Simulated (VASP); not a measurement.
# K3Ag12Se8 (a cell with a defect) in VASP: further runs, part 2 of 2

VASP 6.6.1. The steps go on from the part before.

### Step 3. Single point, PBE

INCAR

```
SYSTEM = K3Ag12Se8
PREC     = Accurate       ! precision mode
ENCUT    = 520            ! plane-wave cutoff, eV
EDIFF    = 1E-6           ! SCF threshold, eV
ISMEAR   = -1             ! smearing method
SIGMA    = 0.1            ! smearing width, eV
LREAL    = Auto         
LASPH    = .TRUE.         ! aspherical terms in the spheres
NELM     = 100            ! most SCF steps
ALGO     = Fast           ! electronic algorithm
ISIF     = 2              ! what is computed and relaxed
LWAVE    = .FALSE.        ! write WAVECAR
LCHARG   = .FALSE.        ! write CHGCAR
GGA      = PE             ! functional
NBANDS   = 120            ! bands
```

KPOINTS

```
regular mesh
0
G
  2 2 2
  0 0 0
```

POSCAR

```
K3Ag12Se8
1.0
   -0.0000002600      8.8232620000     -0.0000001300
    8.3573440700     -2.2058152500      0.0000000300
    3.8015500000      0.0000000000     -7.9522570000
Ag K Se
12 3 8
Direct
    0.3569723831      0.3666743453      0.5843678046
    0.1616480631      0.6112657045      0.4276401023
    0.3103673808      0.2017656361      0.3404327810
    0.1889489719      0.7699113894      0.6593585945
    0.0379255192      0.1498207033      0.5704520112
    0.4633532660      0.8873187655      0.4096786568
    0.8330329215      0.3850792675      0.5757820583
    0.6482210507      0.6349562433      0.4243225458
    0.8097492093      0.2346358915      0.3320375463
    0.6945872258      0.8011256043      0.6541704995
    0.5383692458      0.1188095462      0.5932293101
    0.9644252506      0.8586402084      0.4170092718
    0.0666514403      0.2642524665      0.9528966430
    0.4525016855      0.7959007115      0.0417087834
    0.9336710155      0.7325631609      0.0431186895
    0.2513317070      0.0205078372      0.7651513234
    0.2331166105      0.9654085630      0.2202760799
    0.1162525952      0.4198810874      0.2614479132
    0.3995700271      0.5862204629      0.7178890176
    0.7725537321      0.0363579802      0.7744275494
    0.7446660147      0.9823915898      0.2292653435
    0.6020852907      0.4209909538      0.2846173023
    0.8866365566      0.5861296123      0.7291508439
```

Potentials or basis: VASP PAW PBE potentials, release 64 (Ag, K_sv, Se).

Started as:

```console
cat potpaw_PBE.64/Ag/POTCAR potpaw_PBE.64/K_sv/POTCAR potpaw_PBE.64/Se/POTCAR > POTCAR
mpirun -np 1 vasp_std > vasp.out
```

OUTCAR:

```text
SYSTEM = K3Ag12Se8
   PREC = Accurate
   ENCUT = 520
   EDIFF = 1E-6
   ISMEAR = -1
   LREAL = Auto
   LASPH = .TRUE.
   NELM = 100
   ISIF = 2
   GGA = PE

 ion  position               nearest neighbor table
   1  0.357  0.367  0.584-  19 2.57  16 2.64   8 2.86  11 2.96   2 2.96   5 2.99   3 3.01
   2  0.162  0.611  0.428-  18 2.59  17 2.73   4 2.88   1 2.96   7 2.99   6 3.04  12 3.06   5 3.50

   3  0.310  0.202  0.340-  17 2.62  22 2.68  18 2.74   5 2.96  11 2.99   1 3.01   6 3.17   4 3.49
                            12 3.50
   4  0.189  0.770  0.659-  16 2.63  23 2.65  19 2.66   2 2.88  12 2.91   6 2.94   3 3.49  11 3.57
[... 11 lines left out ...]
  10  0.695  0.801  0.654-  20 2.61  19 2.68  23 2.71   8 2.91   6 2.97  12 2.97  11 3.23   5 3.51
                             9 3.51
  11  0.538  0.119  0.593-  20 2.67  16 2.69  22 2.80   7 2.95   1 2.96   9 2.98   3 2.99   6 3.01
                            10 3.23   4 3.57  14 3.70
  12  0.964  0.859  0.417-  17 2.65  21 2.69  23 2.71   4 2.91   8 2.94  10 2.97   2 3.06   5 3.25
                             3 3.50   7 3.59
  13  0.067  0.264  0.953-
  14  0.453  0.796  0.042-  16 3.27  20 3.28   6 3.64   8 3.69  11 3.70
  15  0.934  0.733  0.043-
[... 234 lines left out ...]
      2     -26.7926      2.00000
      3     -26.7637      2.00000
      4     -10.4380      2.00000
      5     -10.4248      2.00000
      6     -10.3979      2.00000
[... 933 lines left out ...]
    114       7.2390      0.00000
    115       7.3894      0.00000
 [bands above 115 left out]

------------------------ aborting loop because EDIFF is reached ----------------------------------------

  FORCE on cell =-STRESS in cart. coord.  units (eV):
  Direction    XX          YY          ZZ          XY          YZ          ZX
  --------------------------------------------------------------------------------------
  -------------------------------------------------------------------------------------
  Total        1.4923138      0.9119212      3.1797443      0.1931065      0.0644418     -0.0517105
  in kB        4.0773959      2.4916097      8.6879022      0.5276180      0.1760719     -0.1412868
  external PRESSURE =       5.0856359 kB  Pullay stress =       0.0000000 kB

 VOLUME and BASIS-vectors are now :
 -----------------------------------------------------------------------------
  energy-cutoff  :      520.00
  volume of cell :      586.39
      direct lattice vectors                 reciprocal lattice vectors
    -0.000000260  8.823262000 -0.000000130     0.029913807  0.113336769  0.014300196
     8.357344070 -2.205815250  0.000000030     0.119655240  0.000000004  0.057200789
     3.801550000  0.000000000 -7.952257000    -0.000000000 -0.000000002 -0.125750463

 POSITION                                       TOTAL-FORCE (eV/Angst)
 -----------------------------------------------------------------------------------
      5.28593      2.34085     -4.64704         0.002138     -0.002659      0.009788
      6.73425      0.07792     -3.40070         0.024965     -0.002788     -0.000859
      2.98040      2.29340     -2.70721        -0.000509     -0.005632     -0.010454
      8.94100     -0.03114     -5.24339         0.046351      0.017648      0.036106
      3.42070      0.00415     -4.53638        -0.012142      0.013284     -0.021194
      8.97304      2.13103     -3.25787         0.013093      0.007002      0.014814
[... 15 lines left out ...]
      4.60035      4.38373     -2.26335        -0.015380     -0.030880     -0.040157
      7.67039      6.53013     -5.79840        -0.000965      0.010929      0.021850
 -----------------------------------------------------------------------------------
    total drift:                                0.001072      0.004081      0.017816

  FREE ENERGIE OF THE ION-ELECTRON SYSTEM (eV)
  ---------------------------------------------------
  free  energy   TOTEN  =       -71.4838713788 eV

  energy  without entropy=      -71.3176762326  energy(sigma->0) =      -71.40077381
```

Wall time 21 min (1 thread of AMD EPYC 9R45 (Zen 5), shared host); peak memory 0.83 GiB.

What came out:

* Free energy: -71.4839 eV
* Pressure: 0.5 GPa
* Largest force: 0.127 eV/Å
* Band gap on the k mesh: none (metal or under the smearing width)

Forces in eV/Å, atoms in the order of the input:
```
Ag   0.002 -0.003  0.010
Ag   0.025 -0.003 -0.001
Ag  -0.001 -0.006 -0.010
Ag   0.046  0.018  0.036
Ag  -0.012  0.013 -0.021
Ag   0.013  0.007  0.015
Ag  -0.010 -0.004 -0.004
Ag   0.010  0.003 -0.020
Ag  -0.050 -0.018 -0.024
Ag   0.020  0.002  0.021
Ag  -0.004 -0.030 -0.014
Ag   0.016  0.013  0.019
K    0.021  0.001  0.004
K   -0.124  0.002 -0.029
K   -0.008 -0.004 -0.001
Se   0.025  0.004 -0.006
Se  -0.002  0.040  0.000
Se   0.024  0.025 -0.015
Se   0.032 -0.005  0.053
Se   0.010 -0.023 -0.023
Se  -0.016 -0.013  0.030
Se  -0.015 -0.031 -0.040
Se  -0.001  0.011  0.022
```

Levels at points of the mesh, in eV from the Fermi level:
| k point | band 101 | band 102 | band 103 | band 104 | band 105 | band 106 | band 107 | band 108 |
| --- | --- | --- | --- | --- | --- | --- | --- | --- |
| (0.00, 0.00, 0.00) | -0.43 | -0.21 | 0.01 | 0.06 | 0.28 | 1.58 | 1.99 | 2.14 |
| (0.50, 0.00, 0.00) | -0.48 | -0.36 | -0.33 | -0.31 | 1.23 | 1.36 | 2.02 | 2.20 |
| (0.00, 0.50, 0.00) | -0.59 | -0.36 | -0.26 | -0.02 | 1.17 | 1.30 | 2.10 | 2.20 |
| (0.50, 0.50, 0.00) | -0.82 | -0.77 | -0.47 | -0.45 | 1.36 | 1.62 | 1.75 | 1.82 |
| (0.00, 0.00, 0.50) | -0.74 | -0.31 | -0.02 | 0.04 | 1.18 | 1.77 | 1.79 | 1.92 |
| (0.50, 0.00, 0.50) | -0.76 | -0.64 | -0.29 | -0.29 | 1.69 | 1.78 | 2.35 | 2.38 |
| (0.00, 0.50, 0.50) | -0.47 | -0.35 | -0.31 | 0.13 | 1.42 | 1.60 | 1.91 | 1.94 |
| (0.50, 0.50, 0.50) | -0.84 | -0.81 | -0.53 | -0.51 | 1.62 | 1.79 | 2.07 | 2.27 |

Caveat: the k mesh is coarse (spacing up to 0.42 Å⁻¹), so the values aren't converged.
